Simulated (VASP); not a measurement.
# ScIn3 (Pm-3m) in VASP: further runs

ScIn3 is run at these levels: r2SCAN; tasks: single point.

Program: VASP 6.6.1. These are calculated values, not measurements. Logs are shortened: lines on timing, memory, paths and dates and some standing lists are left out, and cuts for length are marked.

### 1 The cell of the first run

The structure is cubic, space group Pm-3m (No. 221). Conventional cell: a = 4.460 Å, b = 4.460 Å, c = 4.460 Å, α = 90.00°, β = 90.00°, γ = 90.00°. Sc (site symmetry m-3m) has 12 In at 3.15 Å within 4.1 Å. Within 4.1 Å of In (site symmetry 4/mmm) lie 4 Sc at 3.15 Å and 8 In at 3.15 Å.

### 2 Single point, r2SCAN

Contents of POSCAR:

```
ScIn3
1.0
    4.4600000000      0.0000000000      0.0000000000
    0.0000000000      4.4600000000      0.0000000000
    0.0000000000      0.0000000000      4.4600000000
Sc In
1 3
Direct
    0.0000000000      0.0000000000      0.0000000000
    0.0000000000      0.5000000000      0.5000000000
    0.5000000000      0.0000000000      0.5000000000
    0.5000000000      0.5000000000      0.0000000000
```

Contents of INCAR.step1:

```
SYSTEM = ScIn3
ALGO = Normal
EDIFF = 1E-4
ENCUT = 520
GGA = PE
ISMEAR = 0
LASPH = .True.
LCHARG = .False.
LREAL = .False.
LWAVE = .True.
NBANDS = 33
NELM = 60
PREC = Accurate
SIGMA = 0.1
```

Contents of INCAR.step2:

```
SYSTEM = ScIn3
ALGO = Normal
EDIFF = 1E-6
ENCUT = 520
ISIF = 2
ISMEAR = 0
ISTART = 1
LASPH = .True.
LCHARG = .False.
LMIXTAU = .True.
LREAL = .False.
LWAVE = .False.
METAGGA = R2SCAN
NBANDS = 33
NELM = 60
PREC = Accurate
SIGMA = 0.1
```

Contents of KPOINTS:

```
Automatic mesh
0
Gamma
  4 4 4
  0.5 0.5 0.5
```

Potentials or basis: VASP PAW PBE potentials, release 64 (Sc_sv, In_d).

On the command line:

```
$ cat potpaw_PBE.64/Sc_sv/POTCAR potpaw_PBE.64/In_d/POTCAR > POTCAR
$ cp INCAR.step1 INCAR
$ mpirun -np 1 vasp_std > vasp.out
$ cp INCAR.step2 INCAR
$ mpirun -np 1 vasp_std > vasp.out
```

OUTCAR:

```text
SYSTEM = ScIn3
   EDIFF = 1E-6
   ENCUT = 520
   ISIF = 2
   ISMEAR = 0
   ISTART = 1
   LASPH = .True.
   LREAL = .False.
   METAGGA = R2SCAN
   NELM = 60
   PREC = Accurate

 ion  position               nearest neighbor table
   1  0.000  0.000  0.000-   2 3.15   3 3.15   4 3.15   2 3.15   3 3.15   2 3.15   4 3.15   2 3.15
                             3 3.15   4 3.15   3 3.15   4 3.15
   2  0.000  0.500  0.500-   1 3.15   3 3.15   4 3.15   1 3.15   4 3.15   1 3.15   3 3.15   1 3.15
                             3 3.15   4 3.15   4 3.15   3 3.15
   3  0.500  0.000  0.500-   1 3.15   2 3.15   4 3.15   1 3.15   4 3.15   2 3.15   4 3.15   4 3.15
                             1 3.15   2 3.15   1 3.15   2 3.15
   4  0.500  0.500  0.000-   1 3.15   2 3.15   3 3.15   2 3.15   3 3.15   1 3.15   3 3.15   3 3.15
                             1 3.15   2 3.15   2 3.15   1 3.15

  LATTYP: Found a simple cubic cell.
 ALAT       =     4.4600000000

  Lattice vectors:

 A1 = (   4.4600000000,   0.0000000000,   0.0000000000)
 A2 = (   0.0000000000,   4.4600000000,   0.0000000000)
 A3 = (   0.0000000000,   0.0000000000,   4.4600000000)

Analysis of symmetry for initial positions (statically):
=====================================================================
 Subroutine PRICEL returns:
 Original cell was already a primitive cell.

 Routine SETGRP: Setting up the symmetry group for a
 simple cubic supercell.

 Subroutine GETGRP returns: Found 48 space group operations
 (whereof 48 operations were pure point group operations)
 out of a pool of 48 trial point group operations.

The static configuration has the point symmetry O_h .

Analysis of symmetry for dynamics (positions and initial velocities):
=====================================================================
 Subroutine PRICEL returns:
 Original cell was already a primitive cell.

 Routine SETGRP: Setting up the symmetry group for a
 simple cubic supercell.

 Subroutine GETGRP returns: Found 48 space group operations
 (whereof 48 operations were pure point group operations)
 out of a pool of 48 trial point group operations.

The dynamic configuration has the point symmetry O_h .

 Subroutine INISYM returns: Found 48 space group operations
 (whereof 48 operations are pure point group operations),
 and found     1 'primitive' translations

----------------------------------------------------------------------------------------

                                     Primitive cell

  volume of cell :      88.7165

  direct lattice vectors                    reciprocal lattice vectors
     4.460000000  0.000000000  0.000000000     0.224215247  0.000000000  0.000000000
     0.000000000  4.460000000  0.000000000     0.000000000  0.224215247  0.000000000
     0.000000000  0.000000000  4.460000000     0.000000000  0.000000000  0.224215247

  length of vectors
     4.460000000  4.460000000  4.460000000     0.224215247  0.224215247  0.224215247

  position of ions in fractional coordinates (direct lattice)
     0.000000000  0.000000000  0.000000000
     0.000000000  0.500000000  0.500000000
     0.500000000  0.000000000  0.500000000
     0.500000000  0.500000000  0.000000000

  ion indices of the primitive-cell ions
   primitive index   ion index
                 1           1
                 2           2
                 3           3
                 4           4

----------------------------------------------------------------------------------------

 KPOINTS: Automatic mesh

Automatic generation of k-mesh.
 Grid dimensions read from file:
 generate k-points for:    4    4    4

 Generating k-lattice:

  Cartesian coordinates                     Fractional coordinates (reciprocal lattice)
     0.056053812  0.000000000  0.000000000     0.250000000  0.000000000  0.000000000
     0.000000000  0.056053812  0.000000000     0.000000000  0.250000000  0.000000000
     0.000000000  0.000000000  0.056053812     0.000000000  0.000000000  0.250000000

  Length of vectors
     0.056053812  0.056053812  0.056053812

  Shift w.r.t. Gamma in fractional coordinates (k-lattice)
     0.500000000  0.500000000  0.500000000

 Subroutine IBZKPT returns following result:
 ===========================================

 Found      4 irreducible k-points:

 Following reciprocal coordinates:
            Coordinates               Weight
  0.125000  0.125000  0.125000      8.000000
  0.375000  0.125000  0.125000     24.000000
  0.375000  0.375000  0.125000     24.000000
  0.375000  0.375000  0.375000      8.000000
   k-points           NKPTS =      4   k-points in BZ     NKDIM =      4   number of bands    NBANDS=     33
   number of dos      NEDOS =    301   number of ions     NIONS =      4
   total plane-waves  NPLWV =  46656
   dimension x,y,z NGX =    36 NGY =   36 NGZ =   36
   dimension x,y,z NGXF=    72 NGYF=   72 NGZF=   72
   ions per type =               1   3
   NGX,Y,Z   is equivalent  to a cutoff of  13.42, 13.42, 13.42 a.u.
   NGXF,Y,Z  is equivalent  to a cutoff of  26.84, 26.84, 26.84 a.u.
 SYSTEM =  ScIn3
   PREC   = accura    normal or accurate (medium, high low for compatibility)
   ISTART =      1    job   : 0-new  1-cont  2-samecut
   ICHARG =      0    charge: 1-file 2-atom 10-const
   ISPIN  =      1    spin polarized calculation?
   LNONCOLLINEAR =      F non collinear calculations
   LSORBIT =      F    spin-orbit coupling
   LASPH  =      T    aspherical Exc in radial PAW
   ENCUT  =  520.0 eV  38.22 Ry    6.18 a.u.   8.29  8.29  8.29*2*pi/ulx,y,z
   NELM   =     60;   NELMIN=  2; NELMDL=  0     # of ELM steps
   EDIFF  = 0.1E-05   stopping-criterion for ELM
   LREAL  =      F    real-space projection
   EDIFFG = 0.1E-04   stopping-criterion for IOM
   NSW    =      0    number of steps for IOM
   IBRION =     -1    ionic relax: 0-MD 1-quasi-New 2-CG
   NFREE  =      0    steps in history (QN), initial steepest desc. (CG)
   ISIF   =      2    stress and relaxation
   ISYM   =      2    0-nonsym 1-usesym 2-fastsym
   POTIM  = 0.5000    time-step for ionic-motion
   TEBEG  =    0.0;   TEEND  =   0.0 temperature during run
   PSTRESS=    0.0 pullay stress
   NELECT =      50.0000    total number of electrons
   NUPDOWN=      -1.0000    fix difference up-down
   EMIN   =  10.00;   EMAX   =-10.00  energy-range for DOS
   EFERMI =   0.00;   METHOD = LEGACY
   ISMEAR =     0;   SIGMA  =   0.10  broadening in eV -4-tet -1-fermi 0-gaus
   EFERMI_NEDOS =   21; number of points for ismear=-14 and -15
   IALGO  =     38    algorithm
   IMIX   =      4    mixing-type and parameters
     AMIX     =   0.40;   BMIX     =  1.00
     AMIX_MAG =   1.60;   BMIX_MAG =  1.00
  volume/ion in A,a.u.               =      22.18       149.67
  Fermi-wavevector in a.u.,A,eV,Ry     =   1.352270  2.555419 24.880066  1.828633
  Thomas-Fermi vector in A             =   2.479622
   LORBIT       =      0    0 simple, 1 ext, 2 COOP (PROOUT), +10 PAW based schemes
   METAGGA = R2SCAN    functional components
   LHFCALC =     F    Hartree Fock is set to
   AEXX    =    0.0000 exact exchange contribution
   IVDW    =     0    specifies the selected vdW correction
   LEPSILON=     F    determine dielectric tensor
   LRPA    =     F    only Hartree local field effects (RPA)
 non-spin polarized calculation
 Gauss-broadening in eV      SIGMA  =   0.10
  energy-cutoff  :      520.00
  volume of cell :       88.72
 maximum number of plane-waves:      2395
 NGX is ok and might be reduce to    36
   NGX = 17   NGY = 17   NGZ = 17

 number of electron      50.0000012 magnetization

 Free energy of the ion-electron system (eV)
  ---------------------------------------------------
  ext. energy  EPLUGINS =         0.00000000
  ---------------------------------------------------
  free energy    TOTEN  =       -80.67508158 eV

  energy without entropy =      -80.65579845  energy(sigma->0) =      -80.66544001

 E-fermi :   8.3217     XC(G=0): -11.7839

 val. band max:        8.2912246755   @ k =   0.3750   0.1250   0.1250
 cond. band min:       9.0729709257   @ k =   0.3750   0.3750   0.1250
 fundamental gap:      0.7817462502
 Fermi energy:         8.3216819800

 k-point     1 :       0.1250    0.1250    0.1250
  band No.  band energies     occupation
      1     -43.5941      2.00000
      2     -21.2858      2.00000
      3     -21.2849      2.00000
      4     -21.2849      2.00000
      5      -7.3188      2.00000
      6      -7.2758      2.00000
[... 25 lines left out ...]
     32      13.0875      0.00000
     33      13.3096      0.00000

 k-point     2 :       0.3750    0.1250    0.1250
  band No.  band energies     occupation
      1     -43.5939      2.00000
      2     -21.2933      2.00000
      3     -21.2855      2.00000
      4     -21.2849      2.00000
      5      -7.2652      2.00000
      6      -7.1845      2.00000
[... 25 lines left out ...]
     32      12.4741      0.00000
     33      13.5023      0.00000

 k-point     3 :       0.3750    0.3750    0.1250
  band No.  band energies     occupation
      1     -43.5937      2.00000
      2     -21.2924      2.00000
      3     -21.2918      2.00000
      4     -21.2851      2.00000
      5      -7.1863      2.00000
      6      -7.1298      2.00000
[... 25 lines left out ...]
     32      12.1907      0.00000
     33      14.1761      0.00000

 k-point     4 :       0.3750    0.3750    0.3750
  band No.  band energies     occupation
      1     -43.5935      2.00000
      2     -21.2914      2.00000
      3     -21.2905      2.00000
      4     -21.2905      2.00000
      5      -7.2106      2.00000
      6      -7.1382      2.00000
[... 25 lines left out ...]
     32      12.0565      0.00000
     33      16.2713      0.00000

------------------------ aborting loop because EDIFF is reached ----------------------------------------

  FORCE on cell =-STRESS in cart. coord.  units (eV):
  Direction    XX          YY          ZZ          XY          YZ          ZX
  --------------------------------------------------------------------------------------
  -------------------------------------------------------------------------------------
  Total        0.6710002      0.6710002      0.6710002     -0.0000000      0.0000000      0.0000000
  in kB       12.1179365     12.1179365     12.1179365     -0.0000000      0.0000000      0.0000000
  external PRESSURE =      12.1179365 kB  Pullay stress =       0.0000000 kB

 VOLUME and BASIS-vectors are now :
 -----------------------------------------------------------------------------
  energy-cutoff  :      520.00
  volume of cell :       88.72
      direct lattice vectors                 reciprocal lattice vectors
     4.460000000  0.000000000  0.000000000     0.224215247  0.000000000  0.000000000
     0.000000000  4.460000000  0.000000000     0.000000000  0.224215247  0.000000000
     0.000000000  0.000000000  4.460000000     0.000000000  0.000000000  0.224215247

 POSITION                                       TOTAL-FORCE (eV/Angst)
 -----------------------------------------------------------------------------------
      0.00000      0.00000      0.00000         0.000000      0.000000      0.000000
      0.00000      2.23000      2.23000         0.000000      0.000000      0.000000
      2.23000      0.00000      2.23000         0.000000      0.000000      0.000000
      2.23000      2.23000      0.00000         0.000000      0.000000      0.000000
 -----------------------------------------------------------------------------------
    total drift:                                0.000000      0.000000      0.000000

  FREE ENERGIE OF THE ION-ELECTRON SYSTEM (eV)
  ---------------------------------------------------
  free  energy   TOTEN  =       -80.6750815794 eV

  energy  without entropy=      -80.6557984502  energy(sigma->0) =      -80.66544001
```

It took 2.6 min on 1 thread of Intel Xeon 8259CL, shared host; peak memory 0.22 GiB.

Results:

- Free energy: -80.6751 eV
- Pressure: 1.2 GPa
- Band gap on the k mesh: zero (bands 25 and 26 overlap by 1.64 eV)

Levels at points of the mesh, in eV from the Fermi level:
| k point | band 21 | band 22 | band 23 | band 24 | band 25 | band 26 | band 27 | band 28 | band 29 | band 30 |
| --- | --- | --- | --- | --- | --- | --- | --- | --- | --- | --- |
| (0.12, 0.12, 0.12) | -3.97 | -3.97 | -2.84 | -0.32 | -0.32 | 1.01 | 1.01 | 1.82 | 2.78 | 2.78 |

Caveat: the PAW data sets were made with another functional, which shifts forces and pressure a little; spin-orbit coupling is left out, which moves the levels of the heavy elements.

### 3 Single point, r2SCAN

POSCAR is that of step 2.

Contents of INCAR.step1:

```
PREC     = Accurate       # precision mode
ENCUT    = 520            # plane-wave cutoff, eV
ISMEAR   = 0              # smearing method
SIGMA    = 0.1            # smearing width, eV
LREAL    = F              # projectors in reciprocal space
LASPH    = T              # aspherical terms in the spheres
NELM     = 80             # most SCF steps
NBANDS   = 33             # bands
GGA      = PE             # functional
ALGO     = Normal         # electronic algorithm
EDIFF    = 1E-4           # SCF threshold, eV
LWAVE    = T              # write WAVECAR
LCHARG   = F              # write CHGCAR
```

Contents of INCAR.step2:

```
PREC     = Accurate       # precision mode
ENCUT    = 520            # plane-wave cutoff, eV
EDIFF    = 1E-7           # SCF threshold, eV
ISMEAR   = 0              # smearing method
SIGMA    = 0.1            # smearing width, eV
LREAL    = F              # projectors in reciprocal space
LASPH    = T              # aspherical terms in the spheres
NELM     = 80             # most SCF steps
ALGO     = Normal         # electronic algorithm
ISIF     = 2              # what is computed and relaxed
LWAVE    = F              # write WAVECAR
LCHARG   = F              # write CHGCAR
METAGGA  = R2SCAN         # meta-GGA
LMIXTAU  = T            
NBANDS   = 33             # bands
ISTART   = 1
```

Contents of KPOINTS:

```
Automatic mesh
0
Gamma
  6 6 6
  0.5 0.5 0.5
```

Potentials or basis: VASP PAW PBE potentials, release 64 (Sc_sv, In_d).

On the command line:

```
$ cat potpaw_PBE.64/Sc_sv/POTCAR potpaw_PBE.64/In_d/POTCAR > POTCAR
$ cp INCAR.step1 INCAR
$ mpirun -np 1 vasp_std > vasp.out
$ cp INCAR.step2 INCAR
$ mpirun -np 1 vasp_std > vasp.out
```

OUTCAR:

```text
PREC = Accurate
   ENCUT = 520
   EDIFF = 1E-7
   ISMEAR = 0
   LREAL = F
   LASPH = T
   NELM = 80
   ISIF = 2
   METAGGA = R2SCAN
   ISTART = 1

 ion  position               nearest neighbor table
   1  0.000  0.000  0.000-   2 3.15   3 3.15   4 3.15   2 3.15   3 3.15   2 3.15   4 3.15   2 3.15
                             3 3.15   4 3.15   3 3.15   4 3.15
   2  0.000  0.500  0.500-   1 3.15   3 3.15   4 3.15   1 3.15   4 3.15   1 3.15   3 3.15   1 3.15
                             3 3.15   4 3.15   4 3.15   3 3.15
   3  0.500  0.000  0.500-   1 3.15   2 3.15   4 3.15   1 3.15   4 3.15   2 3.15   4 3.15   4 3.15
[... 548 lines left out ...]
  --------------------------------------------------------------------------------------
  -------------------------------------------------------------------------------------
  Total        0.7837102      0.7837102      0.7837102      0.0000000      0.0000000     -0.0000000
  in kB       14.1534232     14.1534232     14.1534232      0.0000000      0.0000000     -0.0000000
  external PRESSURE =      14.1534232 kB  Pullay stress =       0.0000000 kB

 VOLUME and BASIS-vectors are now :
 -----------------------------------------------------------------------------
  energy-cutoff  :      520.00
  volume of cell :       88.72
      direct lattice vectors                 reciprocal lattice vectors
     4.460000000  0.000000000  0.000000000     0.224215247  0.000000000  0.000000000
     0.000000000  4.460000000  0.000000000     0.000000000  0.224215247  0.000000000
     0.000000000  0.000000000  4.460000000     0.000000000  0.000000000  0.224215247

 POSITION                                       TOTAL-FORCE (eV/Angst)
 -----------------------------------------------------------------------------------
      0.00000      0.00000      0.00000         0.000000      0.000000      0.000000
      0.00000      2.23000      2.23000         0.000000      0.000000      0.000000
      2.23000      0.00000      2.23000         0.000000      0.000000      0.000000
      2.23000      2.23000      0.00000         0.000000      0.000000      0.000000
 -----------------------------------------------------------------------------------
    total drift:                                0.000000      0.000000      0.000000

  FREE ENERGIE OF THE ION-ELECTRON SYSTEM (eV)
  ---------------------------------------------------
  free  energy   TOTEN  =       -80.6395850910 eV

  energy  without entropy=      -80.6204977498  energy(sigma->0) =      -80.63004142
```

OUTCAR.step1:

```text
PREC = Accurate
   ENCUT = 520
   ISMEAR = 0
   LREAL = F
[... 576 lines left out ...]
      0.00000      0.00000      0.00000         0.000000      0.000000      0.000000
      0.00000      2.23000      2.23000         0.000000      0.000000      0.000000
      2.23000      0.00000      2.23000         0.000000      0.000000      0.000000
      2.23000      2.23000      0.00000         0.000000      0.000000      0.000000
 -----------------------------------------------------------------------------------
    total drift:                                0.000000      0.000000      0.000000

  FREE ENERGIE OF THE ION-ELECTRON SYSTEM (eV)
  ---------------------------------------------------
  free  energy   TOTEN  =       -15.0600368343 eV

  energy  without entropy=      -15.0392985119  energy(sigma->0) =      -15.04966767
```

OSZICAR.step1:

```text
N       E                     dE             d eps       ncg     rms          rms(c)
DAV:   1     0.520348190588E+03    0.52035E+03   -0.23223E+04   660   0.206E+03
DAV:   2     0.369692279527E+02   -0.48338E+03   -0.47646E+03   660   0.533E+02
DAV:   3    -0.141136297970E+02   -0.51083E+02   -0.50298E+02   790   0.202E+02
DAV:   4    -0.161327329658E+02   -0.20191E+01   -0.20117E+01   888   0.453E+01
DAV:   5    -0.162188202957E+02   -0.86087E-01   -0.86068E-01  1040   0.870E+00    0.909E+00
DAV:   6    -0.151624395165E+02    0.10564E+01   -0.41410E+00   863   0.150E+01    0.338E+00
DAV:   7    -0.150912036768E+02    0.71236E-01   -0.46935E-01   904   0.617E+00    0.215E+00
DAV:   8    -0.150634412290E+02    0.27762E-01   -0.14735E-01   863   0.335E+00    0.630E-01
DAV:   9    -0.150622759811E+02    0.11652E-02   -0.48488E-02   911   0.211E+00    0.318E-01
DAV:  10    -0.150615493451E+02    0.72664E-03   -0.25693E-02   968   0.119E+00    0.257E-01
DAV:  11    -0.150600231135E+02    0.15262E-02   -0.51535E-03   807   0.516E-01    0.375E-02
DAV:  12    -0.150600368343E+02   -0.13721E-04   -0.27126E-04   672   0.116E-01
   1 F= -.15060037E+02 E0= -.15049668E+02  d E =-.207383E-01
```

It took 4.8 min on 1 thread of Intel Xeon 8259CL, shared host; peak memory 0.22 GiB.

What came out:

```yaml
Free_energy: -80.6396 eV
Pressure: 1.4 GPa
Band_gap_on_the_k_mesh: zero (bands 25 and 26 overlap by 2.97 eV)
```

Levels at points of the mesh, in eV from the Fermi level:
```csv
k point,band 23,band 24,band 25,band 26,band 27,band 28
"(0.08, 0.08, 0.08)",-2.79,-1.26,-1.26,1.03,1.03,1.44
```

Caveat: the PAW data sets were made with another functional, which shifts forces and pressure a little; spin-orbit coupling is left out, which moves the levels of the heavy elements.
